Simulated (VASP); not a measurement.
# KMgH3 (Pm-3m) in VASP: further runs

KMgH3 is run at these levels: r2SCAN; tasks: single point, relaxation of cell and atoms.

Program: VASP 6.6.1. These are calculated values, not measurements. Logs are shortened: lines on timing, memory, paths and dates and some standing lists are left out, and cuts for length are marked.

## Step 1: The cell of the first run

Symmetry: Pm-3m, No. 221, cubic system. The conventional cell has a = 3.605 Å, b = 3.605 Å, c = 3.605 Å, α = 90.00°, β = 90.00°, γ = 90.00°. Within 3.4 Å of K (site symmetry m-3m) lie 12 H at 2.55 Å and 8 Mg at 3.12 Å. Within 2.4 Å of Mg (site symmetry m-3m) lie 6 H at 1.80 Å. Within 2.4 Å of H (site symmetry 4/mmm) lie 2 Mg at 1.80 Å.

## Step 2: Single point, r2SCAN

File POSCAR:

```
KMgH3
1.0
    3.6048681147      0.0000000000      0.0000000000
    0.0000000000      3.6048681147      0.0000000000
    0.0000000000      0.0000000000      3.6048681147
K Mg H
1 1 3
Direct
    0.0000000000      0.0000000000      0.0000000000
    0.5000000000      0.5000000000      0.5000000000
    0.0000000000      0.5000000000      0.5000000000
    0.5000000000      0.0000000000      0.5000000000
    0.5000000000      0.5000000000      0.0000000000
```

File INCAR.step1:

```
SYSTEM = KMgH3
  PREC = Accurate
  ENCUT = 520
  ISMEAR = 0
  SIGMA = 0.01
  LREAL = .FALSE.
  LASPH = .TRUE.
  NELM = 100
  NBANDS = 15
  GGA = PE
  ALGO = Normal
  EDIFF = 1E-4
  LWAVE = .TRUE.
  LCHARG = .FALSE.
```

File INCAR.step2:

```
SYSTEM = KMgH3
  PREC = Accurate
  ENCUT = 520
  EDIFF = 1E-7
  ISMEAR = 0
  SIGMA = 0.01
  LREAL = .FALSE.
  LASPH = .TRUE.
  NELM = 100
  ALGO = Normal
  ISIF = 2
  LWAVE = .FALSE.
  LCHARG = .FALSE.
  METAGGA = R2SCAN
  LMIXTAU = .TRUE.
  NBANDS = 15
  ISTART = 1
```

File KPOINTS:

```
Automatic mesh
0
G
  3 3 3
  0 0 0
```

Potentials or basis: VASP PAW PBE potentials, release 64 (K_sv, Mg, H).

Started as:

```bash
cat potpaw_PBE.64/K_sv/POTCAR potpaw_PBE.64/Mg/POTCAR potpaw_PBE.64/H/POTCAR > POTCAR
cp INCAR.step1 INCAR
mpirun -np 1 vasp_std > vasp.out
cp INCAR.step2 INCAR
mpirun -np 1 vasp_std > vasp.out
```

OUTCAR:

```text
SYSTEM = KMgH3
   PREC = Accurate
   ENCUT = 520
   EDIFF = 1E-7
   ISMEAR = 0
   LREAL = .FALSE.
   LASPH = .TRUE.
   NELM = 100
   ISIF = 2
   METAGGA = R2SCAN
   ISTART = 1

 ion  position               nearest neighbor table
   1  0.000  0.000  0.000-   2 3.12   2 3.12   2 3.12   2 3.12   2 3.12   2 3.12   2 3.12   2 3.12

   2  0.500  0.500  0.500-   3 1.80   4 1.80   5 1.80   5 1.80   4 1.80   3 1.80   1 3.12   1 3.12
                             1 3.12   1 3.12   1 3.12   1 3.12   1 3.12   1 3.12
   3  0.000  0.500  0.500-   2 1.80   2 1.80
   4  0.500  0.000  0.500-   2 1.80   2 1.80
   5  0.500  0.500  0.000-   2 1.80   2 1.80

  LATTYP: Found a simple cubic cell.
 ALAT       =     3.6048681147

  Lattice vectors:

 A1 = (   3.6048681147,   0.0000000000,   0.0000000000)
 A2 = (   0.0000000000,   3.6048681147,   0.0000000000)
 A3 = (   0.0000000000,   0.0000000000,   3.6048681147)

Analysis of symmetry for initial positions (statically):
=====================================================================
 Subroutine PRICEL returns:
 Original cell was already a primitive cell.

 Routine SETGRP: Setting up the symmetry group for a
 simple cubic supercell.

 Subroutine GETGRP returns: Found 48 space group operations
 (whereof 48 operations were pure point group operations)
 out of a pool of 48 trial point group operations.

The static configuration has the point symmetry O_h .

Analysis of symmetry for dynamics (positions and initial velocities):
=====================================================================
 Subroutine PRICEL returns:
 Original cell was already a primitive cell.

 Routine SETGRP: Setting up the symmetry group for a
 simple cubic supercell.

 Subroutine GETGRP returns: Found 48 space group operations
 (whereof 48 operations were pure point group operations)
 out of a pool of 48 trial point group operations.

The dynamic configuration has the point symmetry O_h .

 Subroutine INISYM returns: Found 48 space group operations
 (whereof 48 operations are pure point group operations),
 and found     1 'primitive' translations

----------------------------------------------------------------------------------------

                                     Primitive cell

  volume of cell :      46.8455

  direct lattice vectors                    reciprocal lattice vectors
     3.604868115  0.000000000  0.000000000     0.277402659  0.000000000  0.000000000
     0.000000000  3.604868115  0.000000000     0.000000000  0.277402659  0.000000000
     0.000000000  0.000000000  3.604868115     0.000000000  0.000000000  0.277402659

  length of vectors
     3.604868115  3.604868115  3.604868115     0.277402659  0.277402659  0.277402659

  position of ions in fractional coordinates (direct lattice)
     0.000000000  0.000000000  0.000000000
     0.500000000  0.500000000  0.500000000
     0.000000000  0.500000000  0.500000000
     0.500000000  0.000000000  0.500000000
     0.500000000  0.500000000  0.000000000

  ion indices of the primitive-cell ions
   primitive index   ion index
                 1           1
                 2           2
                 3           3
                 4           4
                 5           5

----------------------------------------------------------------------------------------

 KPOINTS: Automatic mesh

Automatic generation of k-mesh.
 Grid dimensions read from file:
 generate k-points for:    3    3    3

 Generating k-lattice:

  Cartesian coordinates                     Fractional coordinates (reciprocal lattice)
     0.092467553  0.000000000  0.000000000     0.333333333  0.000000000  0.000000000
     0.000000000  0.092467553  0.000000000     0.000000000  0.333333333  0.000000000
     0.000000000  0.000000000  0.092467553     0.000000000  0.000000000  0.333333333

  Length of vectors
     0.092467553  0.092467553  0.092467553

  Shift w.r.t. Gamma in fractional coordinates (k-lattice)
     0.000000000  0.000000000  0.000000000

 Subroutine IBZKPT returns following result:
 ===========================================

 Found      4 irreducible k-points:

 Following reciprocal coordinates:
            Coordinates               Weight
  0.000000  0.000000  0.000000      1.000000
  0.333333  0.000000  0.000000      6.000000
  0.333333  0.333333  0.000000     12.000000
  0.333333  0.333333  0.333333      8.000000
   k-points           NKPTS =      4   k-points in BZ     NKDIM =      4   number of bands    NBANDS=     15
   number of dos      NEDOS =    301   number of ions     NIONS =      5
   total plane-waves  NPLWV =  21952
   dimension x,y,z NGX =    28 NGY =   28 NGZ =   28
   dimension x,y,z NGXF=    56 NGYF=   56 NGZF=   56
   ions per type =               1   1   3
   NGX,Y,Z   is equivalent  to a cutoff of  12.91, 12.91, 12.91 a.u.
   NGXF,Y,Z  is equivalent  to a cutoff of  25.83, 25.83, 25.83 a.u.
 SYSTEM =  KMgH3
   PREC   = accura    normal or accurate (medium, high low for compatibility)
   ISTART =      1    job   : 0-new  1-cont  2-samecut
   ICHARG =      0    charge: 1-file 2-atom 10-const
   ISPIN  =      1    spin polarized calculation?
   LNONCOLLINEAR =      F non collinear calculations
   LSORBIT =      F    spin-orbit coupling
   LASPH  =      T    aspherical Exc in radial PAW
   ENCUT  =  520.0 eV  38.22 Ry    6.18 a.u.   6.70  6.70  6.70*2*pi/ulx,y,z
   NELM   =    100;   NELMIN=  2; NELMDL=  0     # of ELM steps
   EDIFF  = 0.1E-06   stopping-criterion for ELM
   LREAL  =      F    real-space projection
   EDIFFG = 0.1E-05   stopping-criterion for IOM
   NSW    =      0    number of steps for IOM
   IBRION =     -1    ionic relax: 0-MD 1-quasi-New 2-CG
   NFREE  =      0    steps in history (QN), initial steepest desc. (CG)
   ISIF   =      2    stress and relaxation
   ISYM   =      2    0-nonsym 1-usesym 2-fastsym
   POTIM  = 0.5000    time-step for ionic-motion
   TEBEG  =    0.0;   TEEND  =   0.0 temperature during run
   PSTRESS=    0.0 pullay stress
   NELECT =      14.0000    total number of electrons
   NUPDOWN=      -1.0000    fix difference up-down
   EMIN   =  10.00;   EMAX   =-10.00  energy-range for DOS
   EFERMI =   0.00;   METHOD = LEGACY
   ISMEAR =     0;   SIGMA  =   0.01  broadening in eV -4-tet -1-fermi 0-gaus
   EFERMI_NEDOS =   21; number of points for ismear=-14 and -15
   IALGO  =     38    algorithm
   IMIX   =      4    mixing-type and parameters
     AMIX     =   0.40;   BMIX     =  1.00
     AMIX_MAG =   1.60;   BMIX_MAG =  1.00
  volume/ion in A,a.u.               =       9.37        63.23
  Fermi-wavevector in a.u.,A,eV,Ry     =   1.094531  2.068364 16.299759  1.197998
  Thomas-Fermi vector in A             =   2.230838
   LORBIT       =      0    0 simple, 1 ext, 2 COOP (PROOUT), +10 PAW based schemes
   METAGGA = R2SCAN    functional components
   LHFCALC =     F    Hartree Fock is set to
   AEXX    =    0.0000 exact exchange contribution
   IVDW    =     0    specifies the selected vdW correction
   LEPSILON=     F    determine dielectric tensor
   LRPA    =     F    only Hartree local field effects (RPA)
 non-spin polarized calculation
 Gauss-broadening in eV      SIGMA  =   0.01
  energy-cutoff  :      520.00
  volume of cell :       46.85
 maximum number of plane-waves:      1276
 NGX is ok and might be reduce to    28
   NGX = 13   NGY = 13   NGZ = 13

 number of electron      14.0000006 magnetization

 Free energy of the ion-electron system (eV)
  ---------------------------------------------------
  ext. energy  EPLUGINS =         0.00000000
  ---------------------------------------------------
  free energy    TOTEN  =       -21.50407473 eV

  energy without entropy =      -21.50407473  energy(sigma->0) =      -21.50407473

 E-fermi :   0.7070     XC(G=0): -10.0509

 val. band max:        0.6426244942   @ k =   0.3333   0.0000   0.0000
 cond. band min:       6.2480891701   @ k =   0.3333   0.3333   0.3333
 fundamental gap:      5.6054646759
 Fermi energy:         0.7070089264

 k-point     1 :       0.0000    0.0000    0.0000
  band No.  band energies     occupation
      1     -28.9539      2.00000
      2     -11.5851      2.00000
      3     -11.5851      2.00000
      4     -11.5851      2.00000
      5      -5.7133      2.00000
      6       0.1222      2.00000
      7       0.1222      2.00000
      8       8.9097      0.00000
      9       8.9097      0.00000
     10       8.9097      0.00000
     11      10.5854      0.00000
     12      10.5854      0.00000
     13      11.6128      0.00000
     14      11.6128      0.00000
     15      11.6128      0.00000

 k-point     2 :       0.3333    0.0000    0.0000
  band No.  band energies     occupation
      1     -28.9177      2.00000
      2     -12.1435      2.00000
      3     -11.5429      2.00000
      4     -11.5429      2.00000
      5      -4.2660      2.00000
      6      -1.3258      2.00000
      7       0.6426      2.00000
      8       7.7598      0.00000
      9       7.7598      0.00000
     10       8.0490      0.00000
     11      10.2398      0.00000
     12      11.8863      0.00000
     13      12.0407      0.00000
     14      12.5601      0.00000
     15      12.5601      0.00000

 k-point     3 :       0.3333    0.3333    0.0000
  band No.  band energies     occupation
      1     -28.8844      2.00000
      2     -12.0423      2.00000
      3     -11.9695      2.00000
      4     -11.5023      2.00000
      5      -3.3645      2.00000
      6      -0.8764      2.00000
      7      -0.7830      2.00000
      8       6.6819      0.00000
      9       8.3161      0.00000
     10       8.4889      0.00000
     11       9.3230      0.00000
     12      11.5143      0.00000
     13      12.6346      0.00000
     14      13.5860      0.00000
     15      13.6598      0.00000

 k-point     4 :       0.3333    0.3333    0.3333
  band No.  band energies     occupation
      1     -28.8533      2.00000
      2     -11.9469      2.00000
      3     -11.8667      2.00000
      4     -11.8667      2.00000
      5      -2.7288      2.00000
      6      -1.2159      2.00000
      7      -1.2159      2.00000
      8       6.2481      0.00000
      9       8.2540      0.00000
     10       8.2540      0.00000
     11       8.7024      0.00000
     12      12.5119      0.00000
     13      12.5119      0.00000
     14      13.9222      0.00000
     15      13.9345      0.00000

------------------------ aborting loop because EDIFF is reached ----------------------------------------

  FORCE on cell =-STRESS in cart. coord.  units (eV):
  Direction    XX          YY          ZZ          XY          YZ          ZX
  --------------------------------------------------------------------------------------
  -------------------------------------------------------------------------------------
  Total        5.8511940      5.8511940      5.8511940      0.0000000      0.0000000     -0.0000000
  in kB      200.1183614    200.1183614    200.1183614      0.0000000      0.0000000     -0.0000000
  external PRESSURE =     200.1183614 kB  Pullay stress =       0.0000000 kB

 VOLUME and BASIS-vectors are now :
 -----------------------------------------------------------------------------
  energy-cutoff  :      520.00
  volume of cell :       46.85
      direct lattice vectors                 reciprocal lattice vectors
     3.604868115  0.000000000  0.000000000     0.277402659  0.000000000  0.000000000
     0.000000000  3.604868115  0.000000000     0.000000000  0.277402659  0.000000000
     0.000000000  0.000000000  3.604868115     0.000000000  0.000000000  0.277402659

 POSITION                                       TOTAL-FORCE (eV/Angst)
 -----------------------------------------------------------------------------------
      0.00000      0.00000      0.00000         0.000000      0.000000      0.000000
      1.80243      1.80243      1.80243         0.000000      0.000000      0.000000
      0.00000      1.80243      1.80243         0.000000      0.000000      0.000000
      1.80243      0.00000      1.80243         0.000000      0.000000      0.000000
      1.80243      1.80243      0.00000         0.000000      0.000000      0.000000
 -----------------------------------------------------------------------------------
    total drift:                               -0.000000     -0.000000     -0.000000

  FREE ENERGIE OF THE ION-ELECTRON SYSTEM (eV)
  ---------------------------------------------------
  free  energy   TOTEN  =       -21.5040747276 eV

  energy  without entropy=      -21.5040747276  energy(sigma->0) =      -21.50407473
```

Run time: 65 s. Hardware: 1 thread of Intel Xeon 8259CL, shared host; peak memory 0.16 GiB.

What came out:

```yaml
Free_energy: -21.5041 eV
Pressure: 20.0 GPa
Band_gap_on_the_k_mesh: 5.61 eV (least direct gap 7.12 eV)
```

Caveat: the k points lie up to 0.58 Å⁻¹ apart; the PAW data sets were made with another functional, which shifts forces and pressure a little; an odd mesh through Γ misses points on the zone boundary, where band edges can lie.

## Step 3: Single point, r2SCAN

This run uses another cell than the first one, of 10.53 Å³/atom.

POSCAR, as its differences from that of step 2:

```diff
@@ -2,5 +2,5 @@
 1.0
-    3.6048681147      0.0000000000      0.0000000000
-    0.0000000000      3.6048681147      0.0000000000
-    0.0000000000      0.0000000000      3.6048681147
+    3.7482116710      0.0000000000      0.0000000000
+    0.0000000000      3.7482116710      0.0000000000
+    0.0000000000      0.0000000000      3.7482116710
 K Mg H
```

File INCAR.step1:

```
PREC = Accurate
ENCUT = 520
ISMEAR = 0
SIGMA = 0.01
LREAL = False
LASPH = True
NELM = 80
NBANDS = 15
GGA = PE
ALGO = Normal
EDIFF = 1E-4
LWAVE = True
LCHARG = False
```

File INCAR.step2:

```
PREC = Accurate
ENCUT = 520
EDIFF = 1E-7
ISMEAR = 0
SIGMA = 0.01
LREAL = False
LASPH = True
NELM = 80
ALGO = Normal
ISIF = 2
LWAVE = False
LCHARG = False
METAGGA = R2SCAN
LMIXTAU = True
NBANDS = 15
ISTART = 1
```

File KPOINTS:

```
Automatic mesh
0
Gamma
  3 3 3
```

Potentials or basis: VASP PAW PBE potentials, release 64 (K_sv, Mg, H).

Started as:

```bash
cat potpaw_PBE.64/K_sv/POTCAR potpaw_PBE.64/Mg/POTCAR potpaw_PBE.64/H/POTCAR > POTCAR
cp INCAR.step1 INCAR
mpirun -np 1 vasp_std > vasp.out
cp INCAR.step2 INCAR
mpirun -np 1 vasp_std > vasp.out
```

Run time: 76 s. Hardware: 1 thread of Intel Xeon 8259CL, shared host; peak memory 0.16 GiB.

Results (log left out):

* Free energy: -22.0383 eV
* Pressure: 9.9 GPa
* Band gap on the k mesh: 5.12 eV (least direct gap 6.82 eV)

Levels at points of the mesh, in eV from the valence-band top:
| k point | band 3 | band 4 | band 5 | band 6 | band 7 | band 8 | band 9 | band 10 | band 11 | band 12 |
| --- | --- | --- | --- | --- | --- | --- | --- | --- | --- | --- |
| (0.00, 0.00, 0.00) | -12.38 | -12.38 | -6.01 | -0.43 | -0.43 | 7.60 | 7.60 | 7.60 | 9.58 | 9.58 |

Caveat: the k points lie up to 0.56 Å⁻¹ apart; the PAW data sets were made with another functional, which shifts forces and pressure a little; an odd mesh through Γ misses points on the zone boundary, where band edges can lie.

## Step 4: Relaxation of cell and atoms, r2SCAN, target pressure 10 GPa, at which the enthalpy is minimised

This run uses another cell than the first one, of 13.04 Å³/atom.

POSCAR, as its differences from that of step 3:

```diff
@@ -2,5 +2,5 @@
 1.0
-    3.7482116710      0.0000000000      0.0000000000
-    0.0000000000      3.7482116710      0.0000000000
-    0.0000000000      0.0000000000      3.7482116710
+    4.0250000000      0.0000000000      0.0000000000
+    0.0000000000      4.0250000000      0.0000000000
+    0.0000000000      0.0000000000      4.0250000000
 K Mg H
```

File INCAR.step1:

```
SYSTEM = KMgH3
  PREC = Accurate
  ENCUT = 600
  ISMEAR = 0
  SIGMA = 0.01
  LREAL = .False.
  LASPH = .True.
  NELM = 60
  GGA = PE
  ALGO = Normal
  EDIFF = 1E-4
  LWAVE = .True.
  LCHARG = .False.
```

File INCAR.step2:

```
SYSTEM = KMgH3
  PREC = Accurate
  ENCUT = 600
  EDIFF = 1E-6
  ISMEAR = 0
  SIGMA = 0.01
  LREAL = .False.
  LASPH = .True.
  NELM = 60
  ALGO = Normal
  ISIF = 3
  LWAVE = .False.
  LCHARG = .False.
  METAGGA = R2SCAN
  LMIXTAU = .True.
  IBRION = 2
  NSW = 60
  EDIFFG = -0.02
  PSTRESS = 100.0
  ISTART = 1
```

File KPOINTS:

```
regular mesh
0
Gamma
  3 3 3
  0 0 0
```

Started as:

```bash
cat potpaw_PBE.64/K_sv/POTCAR potpaw_PBE.64/Mg/POTCAR potpaw_PBE.64/H/POTCAR > POTCAR
cp INCAR.step1 INCAR
mpirun -np 1 vasp_std > vasp.out
cp INCAR.step2 INCAR
mpirun -np 1 vasp_std > vasp.out
```

Run time: 4.5 min. Hardware: 1 thread of Intel Xeon 8259CL, shared host; peak memory 0.2 GiB.

Results (log left out):

```
Free energy                                                : -22.0397 eV
Relaxed volume                                             : 10.52 Å³/atom
Relaxed cell                                               : a = 3.747 Å, b = 3.747 Å, c = 3.747 Å, α = 90.00°, β = 90.00°, γ = 90.00°
Space group after relaxing (to 0.1 Å)                      : Pm-3m (No. 221)
Energy change on relaxing (the run minimises the enthalpy) : +57.4 meV/atom
Ionic steps                                                : 4
Pressure after relaxing                                    : 10.1 GPa
Band gap on the k mesh                                     : 5.13 eV (least direct gap 6.82 eV)
```

Step by step:
| step | energy change (eV) | largest force (eV/Å) | pressure (GPa) | volume (Å³) |
| --- | --- | --- | --- | --- |
| 1 | 0.0000 | 0.0000 | -1.02 | 65.21 |
| 2 | 0.0824 | 0.0000 | 4.86 | 57.10 |
| 3 | 0.2500 | 0.0000 | 9.22 | 53.22 |
| 4 | 0.2871 | 0.0000 | 10.05 | 52.61 |

Final structure:
```
K Mg H
1.0
     3.74695    0.00000    0.00000
     0.00000    3.74695    0.00000
     0.00000    0.00000    3.74695
K Mg H
1 1 3
Direct
  0.00000 0.00000 0.00000
  0.50000 0.50000 0.50000
  0.00000 0.50000 0.50000
  0.50000 0.00000 0.50000
  0.50000 0.50000 0.00000
```

Levels at points of the mesh, in eV from the valence-band top:
```
           k point  band 3  band 4  band 5  band 6  band 7  band 8  band 9  band 10  band 11
(0.00, 0.00, 0.00)  -12.38  -12.38   -6.01   -0.43   -0.43    7.60    7.60     7.60     9.58
```

Caveat: the k points lie up to 0.56 Å⁻¹ apart in the final cell; the cell is relaxed towards a set pressure, so the run minimises the enthalpy, not the energy; the volume moved by over 15 % at a fixed basis, so the end points are rough; the PAW data sets were made with another functional, which shifts forces and pressure a little; an odd mesh through Γ misses points on the zone boundary, where band edges can lie.

(Part 1 of 2 ends here.)
